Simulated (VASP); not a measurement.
# Ta2O5 (P2/m) in VASP: notebook, part 2 of 2

VASP 6.6.1.

## Step 4: Single point, r2SCAN (biaxial strain in the a-b plane: +1.5 %, then relaxed in part)

The input, POSCAR:

```
Ta2O5
1.0
    3.8954561620      0.0000000000      0.0002127508
    0.0000000000      3.9157787684      0.0000000000
   -1.9488126845      0.0000000000      6.4594798071
Ta O
2 5
Direct
    0.6468404473      0.0000000000      0.7937252824
    0.3531595527      0.0000000000      0.2062747176
    0.6496433014      0.5000000000      0.7994870432
    0.3503566986      0.5000000000      0.2005129568
    0.1840934351      0.0000000000      0.8682762672
    0.8159065649      0.0000000000      0.1317237328
    0.5000000000      0.0000000000      0.5000000000
```

The input, INCAR.step1:

```
PREC = Accurate
ENCUT = 520
ISMEAR = 0
SIGMA = 0.02
LREAL = F
LASPH = T
NELM = 100
NBANDS = 35
GGA = PE
ALGO = Normal
EDIFF = 1E-4
LWAVE = T
LCHARG = F
```

The input, INCAR.step2:

```
PREC = Accurate
ENCUT = 520
EDIFF = 1E-7
ISMEAR = 0
SIGMA = 0.02
LREAL = F
LASPH = T
NELM = 100
ALGO = Normal
ISIF = 2
LWAVE = F
LCHARG = F
METAGGA = R2SCAN
LMIXTAU = T
NBANDS = 35
ISTART = 1
```

The input, KPOINTS:

```
Automatic mesh
0
Gamma
  6 6 4
```

Potentials or basis: VASP PAW PBE potentials, release 64 (Ta_pv, O).

On the command line:

```console
cat potpaw_PBE.64/Ta_pv/POTCAR potpaw_PBE.64/O/POTCAR > POTCAR
cp INCAR.step1 INCAR
mpirun -np 1 vasp_std > vasp.out
cp INCAR.step2 INCAR
mpirun -np 1 vasp_std > vasp.out
```

OUTCAR:

```text
PREC = Accurate
   ENCUT = 520
   EDIFF = 1E-7
   ISMEAR = 0
   LREAL = F
   LASPH = T
   NELM = 100
   ISIF = 2
   METAGGA = R2SCAN
   ISTART = 1

 ion  position               nearest neighbor table
   1  0.647  0.000  0.794-   7 1.90   3 1.96   3 1.96   5 2.01   5 2.01   6 2.18   2 3.30   2 3.30

   2  0.353  0.000  0.206-   7 1.90   4 1.96   4 1.96   6 2.01   6 2.01   5 2.18   1 3.30   1 3.30

   3  0.650  0.500  0.799-   1 1.96   1 1.96
   4  0.350  0.500  0.201-   2 1.96   2 1.96
   5  0.184  0.000  0.868-   1 2.01   1 2.01   2 2.18
   6  0.816  0.000  0.132-   2 2.01   2 2.01   1 2.18
   7  0.500  0.000  0.500-   1 1.90   2 1.90

  LATTYP: Found a simple monoclinic cell.
 ALAT       =     3.8954561678
 B/A-ratio  =     1.0052170015
 C/A-ratio  =     1.7319235827
 COS(beta)  =    -0.2885878695

  Lattice vectors:

 A1 = (   3.8954561620,   0.0000000000,   0.0002127508)
 A2 = (   0.0000000000,  -3.9157787684,   0.0000000000)
 A3 = (  -1.9466434775,   0.0000000000,  -6.4596925579)

Analysis of symmetry for initial positions (statically):
=====================================================================
 Subroutine PRICEL returns:
 Original cell was already a primitive cell.

 Routine SETGRP: Setting up the symmetry group for a
 simple monoclinic supercell.

 Subroutine GETGRP returns: Found  4 space group operations
 (whereof  4 operations were pure point group operations)
 out of a pool of  4 trial point group operations.

The static configuration has the point symmetry C_2h.

Analysis of symmetry for dynamics (positions and initial velocities):
=====================================================================
 Subroutine PRICEL returns:
 Original cell was already a primitive cell.

 Routine SETGRP: Setting up the symmetry group for a
 simple monoclinic supercell.

 Subroutine GETGRP returns: Found  4 space group operations
 (whereof  4 operations were pure point group operations)
 out of a pool of  4 trial point group operations.

The dynamic configuration has the point symmetry C_2h.

 Subroutine INISYM returns: Found  4 space group operations
 (whereof  4 operations are pure point group operations),
 and found     1 'primitive' translations

----------------------------------------------------------------------------------------

                                     Primitive cell

  volume of cell :      98.5329

  direct lattice vectors                    reciprocal lattice vectors
     3.895456162  0.000000000  0.000212751     0.256705115  0.000000000  0.077447442
     0.000000000  3.915778768  0.000000000     0.000000000  0.255377042  0.000000000
    -1.948812685  0.000000000  6.459479807    -0.000008455  0.000000000  0.154808677

  length of vectors
     3.895456168  3.915778768  6.747054932     0.268133591  0.255377042  0.154808677

  position of ions in fractional coordinates (direct lattice)
     0.646840447  0.000000000  0.793725282
     0.353159553  0.000000000  0.206274718
     0.649643301  0.500000000  0.799487043
     0.350356699  0.500000000  0.200512957
     0.184093435  0.000000000  0.868276267
     0.815906565  0.000000000  0.131723733
     0.500000000  0.000000000  0.500000000
[... 40 lines left out ...]
  0.166667  0.000000  0.000000      2.000000
  0.333333  0.000000 -0.000000      2.000000
  0.500000  0.000000  0.000000      1.000000
  0.000000  0.166667  0.000000      2.000000
  0.166667  0.166667  0.000000      4.000000
[... 16 lines left out ...]
  0.000000  0.166667  0.250000      4.000000
  0.166667  0.166667  0.250000      4.000000
 [... further k-points ...]
   k-points           NKPTS =     56   k-points in BZ     NKDIM =     56   number of bands    NBANDS=     35
   number of dos      NEDOS =    301   number of ions     NIONS =      7
   total plane-waves  NPLWV =  45000
   dimension x,y,z NGX =    30 NGY =   30 NGZ =   50
   dimension x,y,z NGXF=    60 NGYF=   60 NGZF=  100
   ions per type =               2   5
   NGX,Y,Z   is equivalent  to a cutoff of  12.80, 12.74, 12.32 a.u.
   NGXF,Y,Z  is equivalent  to a cutoff of  25.61, 25.47, 24.64 a.u.
 SYSTEM =  unknown system
   PREC   = accura    normal or accurate (medium, high low for compatibility)
   ISTART =      1    job   : 0-new  1-cont  2-samecut
   ICHARG =      0    charge: 1-file 2-atom 10-const
   ISPIN  =      1    spin polarized calculation?
   LNONCOLLINEAR =      F non collinear calculations
   LSORBIT =      F    spin-orbit coupling
   LASPH  =      T    aspherical Exc in radial PAW
   ENCUT  =  520.0 eV  38.22 Ry    6.18 a.u.   7.24  7.28 12.55*2*pi/ulx,y,z
   NELM   =    100;   NELMIN=  2; NELMDL=  0     # of ELM steps
   EDIFF  = 0.1E-06   stopping-criterion for ELM
   LREAL  =      F    real-space projection
   EDIFFG = 0.1E-05   stopping-criterion for IOM
   NSW    =      0    number of steps for IOM
   IBRION =     -1    ionic relax: 0-MD 1-quasi-New 2-CG
   NFREE  =      0    steps in history (QN), initial steepest desc. (CG)
   ISIF   =      2    stress and relaxation
   ISYM   =      2    0-nonsym 1-usesym 2-fastsym
   POTIM  = 0.5000    time-step for ionic-motion
   TEBEG  =    0.0;   TEEND  =   0.0 temperature during run
   PSTRESS=    0.0 pullay stress
   NELECT =      52.0000    total number of electrons
   NUPDOWN=      -1.0000    fix difference up-down
   EMIN   =  10.00;   EMAX   =-10.00  energy-range for DOS
   EFERMI =   0.00;   METHOD = LEGACY
   ISMEAR =     0;   SIGMA  =   0.02  broadening in eV -4-tet -1-fermi 0-gaus
   EFERMI_NEDOS =   21; number of points for ismear=-14 and -15
   IALGO  =     38    algorithm
   IMIX   =      4    mixing-type and parameters
     AMIX     =   0.40;   BMIX     =  1.00
     AMIX_MAG =   1.60;   BMIX_MAG =  1.00
  volume/ion in A,a.u.               =      14.08        94.99
  Fermi-wavevector in a.u.,A,eV,Ry     =   1.322967  2.500044 23.813470  1.750241
  Thomas-Fermi vector in A             =   2.452609
   LORBIT       =      0    0 simple, 1 ext, 2 COOP (PROOUT), +10 PAW based schemes
   METAGGA = R2SCAN    functional components
   LHFCALC =     F    Hartree Fock is set to
   AEXX    =    0.0000 exact exchange contribution
   IVDW    =     0    specifies the selected vdW correction
   LEPSILON=     F    determine dielectric tensor
   LRPA    =     F    only Hartree local field effects (RPA)
 non-spin polarized calculation
 Gauss-broadening in eV      SIGMA  =   0.02
  energy-cutoff  :      520.00
  volume of cell :       98.53
 maximum number of plane-waves:      2675
 NGX is ok and might be reduce to    30
   NGX = 15   NGY = 15   NGZ = 25

 number of electron      52.0000003 magnetization

 Free energy of the ion-electron system (eV)
  ---------------------------------------------------
  ext. energy  EPLUGINS =         0.00000000
  ---------------------------------------------------
  free energy    TOTEN  =      -148.48188656 eV

  energy without entropy =     -148.48188656  energy(sigma->0) =     -148.48188656

 E-fermi :   0.7046     XC(G=0): -10.5087

 val. band max:        0.5068666130   @ k =   0.5000   0.5000   0.0000
 cond. band min:       3.0167754862   @ k =   0.0000   0.0000   0.5000
 fundamental gap:      2.5099088731
 Fermi energy:         0.7045613493

 k-point     1 :       0.0000    0.0000    0.0000
  band No.  band energies     occupation
      1     -35.4446      2.00000
      2     -35.2414      2.00000
      3     -35.1814      2.00000
      4     -35.1759      2.00000
      5     -35.0084      2.00000
      6     -34.9871      2.00000
[... 901 lines left out ...]
     34       8.1340      0.00000
     35       9.3251      0.00000

 [... further k-points ...]

------------------------ aborting loop because EDIFF is reached ----------------------------------------

  FORCE on cell =-STRESS in cart. coord.  units (eV):
  Direction    XX          YY          ZZ          XY          YZ          ZX
  --------------------------------------------------------------------------------------
  -------------------------------------------------------------------------------------
  Total       -2.1628875     -5.9048788      0.7258798      0.0000000      0.0000000     -0.0013317
  in kB      -35.1692690    -96.0152899     11.8030467      0.0000000      0.0000000     -0.0216534
  external PRESSURE =     -39.7938374 kB  Pullay stress =       0.0000000 kB

 VOLUME and BASIS-vectors are now :
 -----------------------------------------------------------------------------
  energy-cutoff  :      520.00
  volume of cell :       98.53
      direct lattice vectors                 reciprocal lattice vectors
     3.895456162  0.000000000  0.000212751     0.256705115  0.000000000  0.077447442
     0.000000000  3.915778768  0.000000000     0.000000000  0.255377042  0.000000000
    -1.948812685  0.000000000  6.459479807    -0.000008455  0.000000000  0.154808677

 POSITION                                       TOTAL-FORCE (eV/Angst)
 -----------------------------------------------------------------------------------
      0.97292      0.00000      5.12719        -0.001406     -0.000000      0.034674
      0.97373      0.00000      1.33250         0.001406     -0.000000     -0.034674
      0.97261      1.95789      5.16441         0.000187     -0.000000      0.002310
      0.97404      1.95789      1.29528        -0.000187      0.000000     -0.002310
     -0.97498      0.00000      5.60865         0.000302     -0.000000     -0.010994
      2.92162      0.00000      0.85104        -0.000302     -0.000000      0.010994
      0.97332      0.00000      3.22985         0.000000     -0.000000     -0.000000
 -----------------------------------------------------------------------------------
    total drift:                               -0.000000      0.000000      0.000000

  FREE ENERGIE OF THE ION-ELECTRON SYSTEM (eV)
  ---------------------------------------------------
  free  energy   TOTEN  =      -148.4818865639 eV

  energy  without entropy=     -148.4818865639  energy(sigma->0) =     -148.48188656
```

It took 11 min on 1 thread of Intel Xeon Platinum 8488C (Sapphire Rapids), shared host; peak memory 0.31 GiB.

What came out:

| Quantity | Value |
| --- | --- |
| Free energy | -148.4819 eV |
| Pressure | -4.0 GPa |
| Largest force | 0.035 eV/Å |
| Band gap on the k mesh | 2.51 eV (least direct gap 3.07 eV) |

Forces in eV/Å, atoms in the order of the input:
```
Ta  -0.001  0.000  0.035
Ta   0.001  0.000 -0.035
O    0.000  0.000  0.002
O    0.000  0.000 -0.002
O    0.000  0.000 -0.011
O    0.000  0.000  0.011
O    0.000  0.000  0.000
```

Caveat: the cell differs from its parent crystal (biaxial strain in the a-b plane: +1.5 %, then relaxed in part); the stress differs along the axes, from -10 to 1 GPa; the PAW data sets were made with another functional, which shifts forces and pressure a little; spin-orbit coupling is left out, which moves the levels of the heavy elements.

## Step 5: Overview

| cell | gap on the mesh (eV) | pressure (GPa) | largest force (eV/Å) |
| --- | --- | --- | --- |
| a = 3.780, b = 3.800, c = 6.842 Å, angles 90.0, 106.0, 90.0°, 7 atoms, atomic positions A | 2.78 | 7.4 | 0.85 |
| a = 3.838, b = 3.858, c = 6.794 Å, angles 90.0, 106.4, 90.0°, 7 atoms, atomic positions A | 2.65 | 1.3 | 0.03 |
| a = 3.895, b = 3.916, c = 6.747 Å, angles 90.0, 106.8, 90.0°, 7 atoms, atomic positions B | 2.51 | -4.0 | 0.03 |

Alike in all rows: task single point; level r2SCAN; potentials or basis VASP PAW PBE potentials, release 64 (Ta_pv, O); no spin polarisation; k mesh 6 × 6 × 4; cutoff (eV) 520; smearing gaussian 0.02 eV.

Caveats: the PAW data sets were made with another functional, which shifts forces and pressure a little; spin-orbit coupling is left out, which moves the levels of the heavy elements; the stress differs along the axes, from -1 to 15 GPa (at least some runs); the stress differs along the axes, from -10 to 1 GPa (at least some runs).

Total energies depend on the potentials used, so only differences within one code and one set of settings carry meaning.
